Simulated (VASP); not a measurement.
# Rb2Te (Fm-3m): band edges, masses and strain, part 2 of 3

Aim: the gap of Rb2Te, the masses at its band edges and their response to strain. The start is a computed cell from the Materials Project.

VASP 6.6.1, plane waves and PAW; the level of theory is named at each step.

So far, least gap on mesh and path (eV): step 3 (bands on a dense mesh, LDA) 1.66; step 5 (bands with spin-orbit coupling, LDA, spin-orbit coupling) 1.48.

## (8) Bands on the mesh of the strain series

The unstrained gap is taken on the mesh of the strained cells, so that mesh errors cancel.

INCAR reads:

```
SYSTEM = Rb2Te
PREC = Accurate
ENCUT = 400
EDIFF = 1E-06
NELM = 100
ISMEAR = 0
SIGMA = 0.02
LREAL = .FALSE.
ALGO = Normal
GGA = CA
NBANDS = 25
LORBIT = 11
LWAVE = .FALSE.
LCHARG = .FALSE.
KPAR = 4
ISIF = 2
```

POSCAR reads:

```
Rb2Te
1.0
    0.0000000000      4.2811040000      4.2811040000
    4.2811040000      0.0000000000      4.2811040000
    4.2811040000      4.2811040000      0.0000000000
Rb Te
2 1
Direct
    0.2500000000      0.2500000000      0.2500000000
    0.7500000000      0.7500000000      0.7500000000
    0.0000000000      0.0000000000      0.0000000000
```

KPOINTS reads:

```
Automatic mesh
0
Gamma
6 6 6
0 0 0
```

KPOINTS_OPT reads:

```
Line mode
16
Line-mode
Reciprocal
  0.00000000   0.00000000   0.00000000 GAMMA
  0.50000000   0.00000000   0.50000000 X

  0.50000000   0.00000000   0.50000000 X
  0.50000000   0.25000000   0.75000000 W

  0.50000000   0.25000000   0.75000000 W
  0.37500000   0.37500000   0.75000000 K

  0.37500000   0.37500000   0.75000000 K
  0.00000000   0.00000000   0.00000000 GAMMA

  0.00000000   0.00000000   0.00000000 GAMMA
  0.50000000   0.50000000   0.50000000 L

  0.50000000   0.50000000   0.50000000 L
  0.62500000   0.25000000   0.62500000 U

  0.62500000   0.25000000   0.62500000 U
  0.50000000   0.25000000   0.75000000 W

  0.50000000   0.25000000   0.75000000 W
  0.50000000   0.50000000   0.50000000 L

  0.50000000   0.50000000   0.50000000 L
  0.37500000   0.37500000   0.75000000 K

  0.62500000   0.25000000   0.62500000 U
  0.50000000   0.00000000   0.50000000 X
```

The projector-augmented-wave data sets are Rb_sv and Te (LDA family, release 64).

On the command line:

```bash
$ mpirun -np 4 vasp_std
```

It took 28 s on 4 MPI ranks of Intel Xeon 6975P-C (Granite Rapids), shared host; peak memory 0.89 GiB.

Numbers from this step:

* SCF cycles: 15
* bands: 25
* irreducible k-points: 16
* free energy (TOTEN): -8.916 eV
* Fermi energy: -0.1224 eV
* pressure: -1.233 GPa
* least gap on mesh and path: 1.662 eV
* least direct gap on mesh and path: 1.867 eV

The electronic bands at the labelled points (eV, zero at the valence-band top; v1 is the highest filled band, c1 the lowest empty one):

| point | v4 | v3 | v2 | v1 | c1 | c2 | c3 | c4 |
| --- | --- | --- | --- | --- | --- | --- | --- | --- |
| Γ | -8.60 | -0.21 | -0.21 | -0.21 | 1.66 | 4.24 | 4.24 | 6.20 |
| 0.53 of the way | -8.45 | -0.64 | -0.09 | -0.09 | 3.02 | 3.83 | 4.65 | 4.68 |
| X | -8.36 | -0.80 | 0.00 | 0.00 | 2.84 | 3.77 | 5.18 | 5.42 |
| 0.47 of the way | -8.36 | -0.70 | -0.11 | 0.00 | 2.91 | 3.92 | 4.99 | 5.39 |
| W | -8.36 | -0.42 | -0.42 | -0.01 | 3.01 | 4.38 | 4.38 | 5.26 |
| 0.53 of the way | -8.36 | -0.56 | -0.27 | -0.01 | 3.01 | 4.11 | 4.72 | 5.26 |
| K | -8.36 | -0.60 | -0.22 | -0.02 | 3.02 | 4.02 | 4.97 | 5.27 |
| 0.53 of the way | -8.47 | -0.52 | -0.16 | -0.13 | 2.87 | 4.20 | 4.31 | 5.28 |
| Γ | -8.60 | -0.21 | -0.21 | -0.21 | 1.66 | 4.24 | 4.24 | 6.20 |
| 0.47 of the way | -8.50 | -0.48 | -0.15 | -0.15 | 2.54 | 4.32 | 4.32 | 5.23 |
| L | -8.40 | -0.62 | -0.08 | -0.08 | 3.55 | 3.94 | 4.54 | 4.54 |
| 0.47 of the way | -8.38 | -0.55 | -0.21 | -0.06 | 3.46 | 3.88 | 4.71 | 4.72 |
| U | -8.36 | -0.60 | -0.22 | -0.02 | 3.02 | 4.02 | 4.97 | 5.27 |
| 0.47 of the way | -8.36 | -0.56 | -0.27 | -0.01 | 3.01 | 4.11 | 4.72 | 5.26 |
| W | -8.36 | -0.42 | -0.42 | -0.01 | 3.01 | 4.38 | 4.38 | 5.26 |
| 0.47 of the way | -8.38 | -0.51 | -0.28 | -0.04 | 3.29 | 4.07 | 4.63 | 4.84 |
| L | -8.40 | -0.62 | -0.08 | -0.08 | 3.55 | 3.94 | 4.54 | 4.54 |
| 0.47 of the way | -8.38 | -0.55 | -0.21 | -0.06 | 3.46 | 3.88 | 4.71 | 4.72 |
| K | -8.36 | -0.60 | -0.22 | -0.02 | 3.02 | 4.02 | 4.97 | 5.27 |
| jump to U | -8.36 | -0.60 | -0.22 | -0.02 | 3.02 | 4.02 | 4.97 | 5.27 |
| 0.47 of the way | -8.36 | -0.74 | -0.07 | -0.01 | 2.89 | 3.86 | 5.21 | 5.22 |
| X | -8.36 | -0.80 | 0.00 | 0.00 | 2.84 | 3.77 | 5.18 | 5.42 |

Of the projections kept (Rb, Te), the largest for each band there; the rest of the weight can lie on other orbitals:

| point | v4 | v3 | v2 | v1 | c1 | c2 | c3 | c4 |
| --- | --- | --- | --- | --- | --- | --- | --- | --- |
| Γ | Te 0.99 | Te 0.93 | Te 0.93 | Te 0.93 | Te 0.52 | Rb 0.90 | Rb 0.90 | Rb 0.62 |
| X | Te 0.89 | Te 0.90 | Te 0.91 | Te 0.91 | Rb 0.90 | Rb 0.88 | Rb 1.00 | Te 0.71 |
| W | Te 0.89 | Te 0.90 | Te 0.90 | Te 0.90 | Rb 0.82 | Rb 0.63 | Rb 0.63 | Rb 0.85 |
| K | Te 0.89 | Te 0.90 | Te 0.89 | Te 0.91 | Rb 0.80 | Rb 0.71 | Te 0.56 | Rb 0.86 |
| Γ | Te 0.99 | Te 0.93 | Te 0.93 | Te 0.93 | Te 0.52 | Rb 0.90 | Rb 0.90 | Rb 0.62 |
| L | Te 0.90 | Te 0.87 | Te 0.92 | Te 0.92 | Rb 0.67 | Te 0.62 | Rb 0.87 | Rb 0.87 |

The value for the least gap on mesh and path stays at 1.66 eV, as in step 3 (changed since: k-mesh 6×6×6 and points per path segment 16).

## (9) Strained cell, atoms relaxed, strain hydrostatic -0.5 %

Strain can move atoms inside the cell where symmetry leaves them free, so a relaxation comes before the gap is read.

INCAR: that of step 8 with these lines changed.

```diff
@@ -10,3 +10,3 @@
 GGA = CA
-NBANDS = 25
+NBANDS = 18
 LORBIT = 11
@@ -15,2 +15,5 @@
 KPAR = 4
+IBRION = 2
+NSW = 30
 ISIF = 2
+EDIFFG = -0.003
```

POSCAR reads:

```
Rb2Te
1.0
    0.0000000000      4.2596984800      4.2596984800
    4.2596984800      0.0000000000      4.2596984800
    4.2596984800      4.2596984800      0.0000000000
Rb Te
2 1
Direct
    0.2500000000      0.2500000000      0.2500000000
    0.7500000000      0.7500000000      0.7500000000
    0.0000000000      0.0000000000      0.0000000000
```

KPOINTS is that of step 8.

On the command line:

```bash
$ mpirun -np 4 vasp_std
```

Elapsed: 4.8 s, on 4 MPI ranks; peak memory 0.78 GiB.

The forces vanish from the start, and no atom moves.

This step gave:

- bands: 18
- free energy (TOTEN): -8.932 eV
- Fermi energy: -0.0864 eV
- pressure: -1.092 GPa
- gap on the k-mesh: 1.684 eV
- least direct gap on the k-mesh: 1.904 eV

## (10) Bands of the strained cell, strain hydrostatic -0.5 %

The gap is read at the strained, relaxed geometry.

INCAR: that of step 9 with these lines changed.

```diff
@@ -10,3 +10,3 @@
 GGA = CA
-NBANDS = 18
+NBANDS = 25
 LORBIT = 11
@@ -15,5 +15,2 @@
 KPAR = 4
-IBRION = 2
-NSW = 30
 ISIF = 2
-EDIFFG = -0.003
```

POSCAR is that of step 9.

KPOINTS is that of step 9.

KPOINTS_OPT is that of step 8.

On the command line:

```bash
$ mpirun -np 4 vasp_std
```

Elapsed: 29 s, on 4 MPI ranks; peak memory 0.92 GiB.

Numbers from this step:

```
bands                             : 25
Fermi energy                      : -0.1206 eV
pressure                          : -1.090 GPa
least gap on mesh and path        : 1.684 eV
least direct gap on mesh and path : 1.904 eV
```

The electronic bands at the labelled points (eV, zero at the valence-band top; v1 is the highest filled band, c1 the lowest empty one):

| point | v4 | v3 | v2 | v1 | c1 | c2 | c3 | c4 |
| --- | --- | --- | --- | --- | --- | --- | --- | --- |
| Γ | -8.61 | -0.22 | -0.22 | -0.22 | 1.68 | 4.24 | 4.24 | 6.24 |
| 0.53 of the way | -8.46 | -0.66 | -0.10 | -0.10 | 3.05 | 3.84 | 4.66 | 4.72 |
| X | -8.35 | -0.82 | 0.00 | 0.00 | 2.84 | 3.78 | 5.19 | 5.48 |
| 0.47 of the way | -8.35 | -0.72 | -0.12 | 0.00 | 2.91 | 3.94 | 5.03 | 5.42 |
| W | -8.35 | -0.43 | -0.43 | -0.01 | 3.00 | 4.41 | 4.41 | 5.28 |
| 0.47 of the way | -8.35 | -0.56 | -0.30 | -0.01 | 3.01 | 4.17 | 4.71 | 5.28 |
| K | -8.36 | -0.61 | -0.23 | -0.02 | 3.02 | 4.05 | 5.02 | 5.29 |
| 0.47 of the way | -8.45 | -0.54 | -0.19 | -0.13 | 3.12 | 4.14 | 4.37 | 5.16 |
| Γ | -8.61 | -0.22 | -0.22 | -0.22 | 1.68 | 4.24 | 4.24 | 6.24 |
| 0.47 of the way | -8.51 | -0.49 | -0.16 | -0.16 | 2.57 | 4.33 | 4.33 | 5.26 |
| L | -8.40 | -0.63 | -0.09 | -0.09 | 3.60 | 3.96 | 4.56 | 4.56 |
| 0.47 of the way | -8.38 | -0.56 | -0.22 | -0.06 | 3.46 | 3.93 | 4.73 | 4.75 |
| U | -8.36 | -0.61 | -0.23 | -0.02 | 3.02 | 4.05 | 5.02 | 5.29 |
| 0.53 of the way | -8.35 | -0.56 | -0.30 | -0.01 | 3.01 | 4.17 | 4.71 | 5.28 |
| W | -8.35 | -0.43 | -0.43 | -0.01 | 3.00 | 4.41 | 4.41 | 5.28 |
| 0.47 of the way | -8.37 | -0.52 | -0.29 | -0.05 | 3.29 | 4.11 | 4.66 | 4.86 |
| L | -8.40 | -0.63 | -0.09 | -0.09 | 3.60 | 3.96 | 4.56 | 4.56 |
| 0.53 of the way | -8.38 | -0.55 | -0.24 | -0.06 | 3.38 | 4.00 | 4.75 | 4.78 |
| K | -8.36 | -0.61 | -0.23 | -0.02 | 3.02 | 4.05 | 5.02 | 5.29 |
| jump to U | -8.36 | -0.61 | -0.23 | -0.02 | 3.02 | 4.05 | 5.02 | 5.29 |
| 0.53 of the way | -8.35 | -0.77 | -0.06 | 0.00 | 2.88 | 3.86 | 5.22 | 5.31 |
| X | -8.35 | -0.82 | 0.00 | 0.00 | 2.84 | 3.78 | 5.19 | 5.48 |

Of the projections kept (Rb, Te), the largest for each band there; the rest of the weight can lie on other orbitals:

| point | v4 | v3 | v2 | v1 | c1 | c2 | c3 | c4 |
| --- | --- | --- | --- | --- | --- | --- | --- | --- |
| Γ | Te 0.99 | Te 0.93 | Te 0.93 | Te 0.93 | Te 0.52 | Rb 0.90 | Rb 0.90 | Rb 0.62 |
| X | Te 0.89 | Te 0.90 | Te 0.90 | Te 0.90 | Rb 0.90 | Rb 0.88 | Rb 1.00 | Te 0.71 |
| W | Te 0.88 | Te 0.89 | Te 0.89 | Te 0.90 | Rb 0.82 | Rb 0.64 | Rb 0.64 | Rb 0.85 |
| K | Te 0.88 | Te 0.89 | Te 0.89 | Te 0.91 | Rb 0.80 | Rb 0.71 | Te 0.55 | Rb 0.86 |
| Γ | Te 0.99 | Te 0.93 | Te 0.93 | Te 0.93 | Te 0.52 | Rb 0.90 | Rb 0.90 | Rb 0.62 |
| L | Te 0.89 | Te 0.87 | Te 0.92 | Te 0.92 | Rb 0.67 | Te 0.62 | Rb 0.87 | Rb 0.87 |

For the least gap on mesh and path, step 8 gave 1.66 eV; this run, with strain hydrostatic -0.5 %, gives 1.68 eV.

## (11) Strained cell, atoms relaxed, strain hydrostatic 0.5 %

INCAR: that of step 10 with these lines changed.

```diff
@@ -10,3 +10,3 @@
 GGA = CA
-NBANDS = 25
+NBANDS = 18
 LORBIT = 11
@@ -15,2 +15,5 @@
 KPAR = 4
+IBRION = 2
+NSW = 30
 ISIF = 2
+EDIFFG = -0.003
```

POSCAR reads:

```
Rb2Te
1.0
    0.0000000000      4.3025095200      4.3025095200
    4.3025095200      0.0000000000      4.3025095200
    4.3025095200      4.3025095200      0.0000000000
Rb Te
2 1
Direct
    0.2500000000      0.2500000000      0.2500000000
    0.7500000000      0.7500000000      0.7500000000
    0.0000000000      0.0000000000      0.0000000000
```

KPOINTS is that of step 10.

On the command line:

```bash
$ mpirun -np 4 vasp_std
```

Run time: 5.2 s. Hardware: 4 MPI ranks; peak memory 0.77 GiB.

The forces vanish from the start, and no atom moves.

## (12) Bands of the strained cell, strain hydrostatic 0.5 %

INCAR: that of step 11 with these lines changed.

```diff
@@ -10,3 +10,3 @@
 GGA = CA
-NBANDS = 18
+NBANDS = 25
 LORBIT = 11
@@ -15,5 +15,2 @@
 KPAR = 4
-IBRION = 2
-NSW = 30
 ISIF = 2
-EDIFFG = -0.003
```

POSCAR is that of step 11.

KPOINTS is that of step 11.

KPOINTS_OPT is that of step 10.

On the command line:

```bash
$ mpirun -np 4 vasp_std
```

Wall time 29 s (4 MPI ranks); peak memory 0.94 GiB; 1.8 min of CPU time.

Electronic bands along the path, in eV, zero at the valence-band top; v1 is the highest filled band, c1 the lowest empty one:

| point | v4 | v3 | v2 | v1 | c1 | c2 | c3 | c4 |
| --- | --- | --- | --- | --- | --- | --- | --- | --- |
| Γ | -8.59 | -0.19 | -0.19 | -0.19 | 1.64 | 4.24 | 4.24 | 6.16 |
| 0.47 of the way | -8.47 | -0.57 | -0.10 | -0.10 | 2.78 | 3.86 | 4.56 | 4.90 |
| X | -8.36 | -0.78 | 0.00 | 0.00 | 2.84 | 3.75 | 5.17 | 5.35 |
| 0.53 of the way | -8.36 | -0.66 | -0.14 | -0.01 | 2.93 | 3.94 | 4.88 | 5.41 |
| W | -8.36 | -0.41 | -0.41 | -0.01 | 3.01 | 4.35 | 4.35 | 5.23 |
| 0.47 of the way | -8.36 | -0.53 | -0.28 | -0.01 | 3.02 | 4.11 | 4.64 | 5.24 |
| K | -8.36 | -0.58 | -0.22 | -0.02 | 3.02 | 3.99 | 4.92 | 5.25 |
| 0.47 of the way | -8.44 | -0.52 | -0.17 | -0.11 | 3.05 | 4.11 | 4.36 | 5.07 |
| Γ | -8.59 | -0.19 | -0.19 | -0.19 | 1.64 | 4.24 | 4.24 | 6.16 |
| 0.47 of the way | -8.50 | -0.47 | -0.14 | -0.14 | 2.50 | 4.32 | 4.32 | 5.19 |
| L | -8.40 | -0.61 | -0.07 | -0.07 | 3.51 | 3.92 | 4.53 | 4.53 |
| 0.47 of the way | -8.39 | -0.54 | -0.20 | -0.05 | 3.45 | 3.84 | 4.69 | 4.70 |
| U | -8.36 | -0.58 | -0.22 | -0.02 | 3.02 | 3.99 | 4.92 | 5.25 |
| 0.47 of the way | -8.36 | -0.54 | -0.27 | -0.01 | 3.02 | 4.09 | 4.69 | 5.24 |
| W | -8.36 | -0.41 | -0.41 | -0.01 | 3.01 | 4.35 | 4.35 | 5.23 |
| 0.47 of the way | -8.38 | -0.50 | -0.27 | -0.04 | 3.29 | 4.02 | 4.59 | 4.82 |
| L | -8.40 | -0.61 | -0.07 | -0.07 | 3.51 | 3.92 | 4.53 | 4.53 |
| 0.47 of the way | -8.39 | -0.54 | -0.20 | -0.05 | 3.45 | 3.84 | 4.69 | 4.70 |
| K | -8.36 | -0.58 | -0.22 | -0.02 | 3.02 | 3.99 | 4.92 | 5.25 |
| jump to U | -8.36 | -0.58 | -0.22 | -0.02 | 3.02 | 3.99 | 4.92 | 5.25 |
| 0.47 of the way | -8.36 | -0.72 | -0.07 | -0.01 | 2.89 | 3.84 | 5.16 | 5.20 |
| X | -8.36 | -0.78 | 0.00 | 0.00 | 2.84 | 3.75 | 5.17 | 5.35 |

Of the projections kept (Rb, Te), the largest for each band there; the rest of the weight can lie on other orbitals:

| point | v4 | v3 | v2 | v1 | c1 | c2 | c3 | c4 |
| --- | --- | --- | --- | --- | --- | --- | --- | --- |
| Γ | Te 1.00 | Te 0.93 | Te 0.93 | Te 0.93 | Te 0.52 | Rb 0.91 | Rb 0.91 | Rb 0.62 |
| X | Te 0.90 | Te 0.90 | Te 0.91 | Te 0.91 | Rb 0.90 | Rb 0.88 | Rb 1.00 | Te 0.71 |
| W | Te 0.90 | Te 0.90 | Te 0.90 | Te 0.91 | Rb 0.82 | Rb 0.63 | Rb 0.63 | Rb 0.84 |
| K | Te 0.90 | Te 0.90 | Te 0.89 | Te 0.91 | Rb 0.79 | Rb 0.71 | Te 0.56 | Rb 0.86 |
| Γ | Te 1.00 | Te 0.93 | Te 0.93 | Te 0.93 | Te 0.52 | Rb 0.91 | Rb 0.91 | Rb 0.62 |
| L | Te 0.91 | Te 0.87 | Te 0.92 | Te 0.92 | Rb 0.67 | Te 0.63 | Rb 0.88 | Rb 0.88 |

For the least gap on mesh and path, step 8 gave 1.66 eV; this run, with strain hydrostatic 0.5 %, gives 1.64 eV.

## (13) Strained cell, atoms relaxed, strain along x -0.5 %

INCAR: that of step 12 with these lines changed.

```diff
@@ -10,3 +10,3 @@
 GGA = CA
-NBANDS = 25
+NBANDS = 18
 LORBIT = 11
@@ -15,2 +15,5 @@
 KPAR = 4
+IBRION = 2
+NSW = 30
 ISIF = 2
+EDIFFG = -0.003
```

POSCAR reads:

```
Rb2Te
1.0
    0.0000000000      4.2811040000      4.2811040000
    4.2596984800      0.0000000000      4.2811040000
    4.2596984800      4.2811040000      0.0000000000
Rb Te
2 1
Direct
    0.2500000000      0.2500000000      0.2500000000
    0.7500000000      0.7500000000      0.7500000000
    0.0000000000      0.0000000000      0.0000000000
```

KPOINTS is that of step 12.

On the command line:

```bash
$ mpirun -np 4 vasp_std
```

Elapsed: 7.8 s, on 4 MPI ranks; peak memory 0.84 GiB.

The run keeps the 16 symmetry operations of its start, so it cannot find a distortion of lower symmetry.

The forces vanish from the start, and no atom moves.

## (14) Bands of the strained cell, strain along x -0.5 %

INCAR: that of step 13 with these lines changed.

```diff
@@ -10,3 +10,3 @@
 GGA = CA
-NBANDS = 18
+NBANDS = 25
 LORBIT = 11
@@ -15,5 +15,2 @@
 KPAR = 4
-IBRION = 2
-NSW = 30
 ISIF = 2
-EDIFFG = -0.003
```

POSCAR is that of step 13.

KPOINTS is that of step 13.

KPOINTS_OPT reads:

```
Line mode
16
Line-mode
Reciprocal
  0.00000000   0.00000000   0.00000000 GAMMA
  0.50000000   0.00000000   0.50000000 X

  0.50000000   0.00000000   0.50000000 X
  0.75251888   0.25251888   0.50000000 Y

  0.75251888   0.25251888   0.50000000 Y
  0.75251888   0.37625944   0.37625944 S

  0.75251888   0.37625944   0.37625944 S
  0.00000000   0.00000000   0.00000000 GAMMA

  0.00000000   0.00000000   0.00000000 GAMMA
  0.00000000  -0.50000000  -0.50000000 Z

  0.00000000  -0.50000000  -0.50000000 Z
  0.24748112  -0.37625944  -0.37625944 S1

  0.24748112  -0.37625944  -0.37625944 S1
  0.50000000   0.00000000   0.00000000 N

  0.50000000   0.00000000   0.00000000 N
  0.50000000  -0.25000000   0.25000000 P

  0.50000000  -0.25000000   0.25000000 P
  0.24748112  -0.50000000  -0.25251888 Y1

  0.24748112  -0.50000000  -0.25251888 Y1
  0.00000000  -0.50000000  -0.50000000 Z

  0.50000000   0.00000000   0.50000000 X
  0.50000000  -0.25000000   0.25000000 P
```

On the command line:

```bash
$ mpirun -np 4 vasp_std
```

Run time: 36 s. Hardware: 4 MPI ranks; peak memory 1.1 GiB; 2.4 min of CPU time.

The run ends at a pressure of -1.19 GPa.

## (15) Strained cell, atoms relaxed, strain along x 0.5 %

INCAR: that of step 14 with these lines changed.

```diff
@@ -10,3 +10,3 @@
 GGA = CA
-NBANDS = 25
+NBANDS = 18
 LORBIT = 11
@@ -15,2 +15,5 @@
 KPAR = 4
+IBRION = 2
+NSW = 30
 ISIF = 2
+EDIFFG = -0.003
```

POSCAR reads:

```
Rb2Te
1.0
    0.0000000000      4.2811040000      4.2811040000
    4.3025095200      0.0000000000      4.2811040000
    4.3025095200      4.2811040000      0.0000000000
Rb Te
2 1
Direct
    0.2500000000      0.2500000000      0.2500000000
    0.7500000000      0.7500000000      0.7500000000
    0.0000000000      0.0000000000      0.0000000000
```

KPOINTS is that of step 14.

On the command line:

```bash
$ mpirun -np 4 vasp_std
```

The job ended after 7.4 s (4 MPI ranks; peak memory 0.86 GiB).

The forces vanish from the start, and no atom moves.

## (16) Bands of the strained cell, strain along x 0.5 %

INCAR: that of step 15 with these lines changed.

```diff
@@ -10,3 +10,3 @@
 GGA = CA
-NBANDS = 18
+NBANDS = 25
 LORBIT = 11
@@ -15,5 +15,2 @@
 KPAR = 4
-IBRION = 2
-NSW = 30
 ISIF = 2
-EDIFFG = -0.003
```

POSCAR is that of step 15.

KPOINTS is that of step 15.

KPOINTS_OPT reads:

```
Line mode
16
Line-mode
Reciprocal
  0.00000000   0.00000000   0.00000000 GAMMA
 -0.50000000  -0.50000000   0.00000000 X

 -0.50000000  -0.50000000   0.00000000 X
 -0.74751863  -0.50000000  -0.24751863 Y

 -0.74751863  -0.50000000  -0.24751863 Y
 -0.74751863  -0.37375931  -0.37375931 S

 -0.74751863  -0.37375931  -0.37375931 S
  0.00000000   0.00000000   0.00000000 GAMMA

  0.00000000   0.00000000   0.00000000 GAMMA
  0.00000000   0.50000000   0.50000000 Z

  0.00000000   0.50000000   0.50000000 Z
 -0.25248137   0.37375931   0.37375931 S1

 -0.25248137   0.37375931   0.37375931 S1
 -0.50000000   0.00000000   0.00000000 N

 -0.50000000   0.00000000   0.00000000 N
 -0.50000000  -0.25000000   0.25000000 P

 -0.50000000  -0.25000000   0.25000000 P
 -0.25248137   0.24751863   0.50000000 Y1

 -0.25248137   0.24751863   0.50000000 Y1
  0.00000000   0.50000000   0.50000000 Z

 -0.50000000  -0.50000000   0.00000000 X
 -0.50000000  -0.25000000   0.25000000 P
```

On the command line:

```bash
$ mpirun -np 4 vasp_std
```

Wall time 37 s (4 MPI ranks); peak memory 1 GiB.

The run ends at a pressure of -1.28 GPa.

## (17) Deformation of the gap

This step: gap under strain, LDA; plane waves and PAW (VASP 6.6.1).

The slopes are differences of the gaps above.

Derived from the runs above.

Linear strain along the axis, or along all three, without spin-orbit coupling; gaps are the least on mesh and path; a direction without two finished runs is left out; the two slopes differ by curvature, or where strain splits an edge or moves it to another point. Gap under strain:

| strain | gap at -0.5 % (eV) | gap unstrained (eV) | gap at +0.5 % (eV) | slope under compression (eV per unit strain) | slope under tension (eV per unit strain) |
| --- | --- | --- | --- | --- | --- |
| hydrostatic | 1.684 | 1.662 | 1.639 | -4.52 | -4.5 |
| along x | 1.666 | 1.662 | 1.65 | -0.8 | -2.26 |

## (18) Orbitals for bands with HSE06

This step: PBE; plane waves and PAW (Rb_sv, Te) (VASP 6.6.1).

The hybrid starts from PBE orbitals, which saves many expensive cycles.

INCAR reads:

```
SYSTEM = Rb2Te
PREC = Accurate
ENCUT = 400
EDIFF = 1E-05
NELM = 100
ISMEAR = 0
SIGMA = 0.02
LREAL = .FALSE.
ALGO = Normal
GGA = PE
NBANDS = 18
LORBIT = 11
LWAVE = .TRUE.
LCHARG = .FALSE.
KPAR = 4
```

POSCAR reads:

```
Rb2Te
1.0
    0.0000000000      4.2811040000      4.2811040000
    4.2811040000      0.0000000000      4.2811040000
    4.2811040000      4.2811040000      0.0000000000
Rb Te
2 1
Direct
    0.2500000000      0.2500000000      0.2500000000
    0.7500000000      0.7500000000      0.7500000000
    0.0000000000      0.0000000000      0.0000000000
```

KPOINTS reads:

```
Automatic mesh
0
Gamma
4 4 4
0 0 0
```

On the command line:

```bash
$ mpirun -np 4 vasp_std
```

The job ended after 4.2 s (4 MPI ranks; peak memory 0.91 GiB; 15 s of CPU time).

(Part 2 of 3 ends here.)

[Lines on the potential files, build, host, timing and source positions are cut from VASP's logs without a mark.]

[Logs are printed without paths, hosts, clocks, repeated set-up lines and the standing remarks that a program may print on its own settings, such as how far it seeks lower states.]

[Hosts, paths, dates, database ids (printed as entryN), source tags and the programs' standing remarks are cut or masked in the printed files.]

[In band tables of VASP the shares of atoms and orbitals are scaled to a sum of 1 inside the atoms' spheres.]

[Gaps and slopes under strain along one axis are those of the sampled path and mesh points; where strain splits equal valleys, another of them can be the edge.]
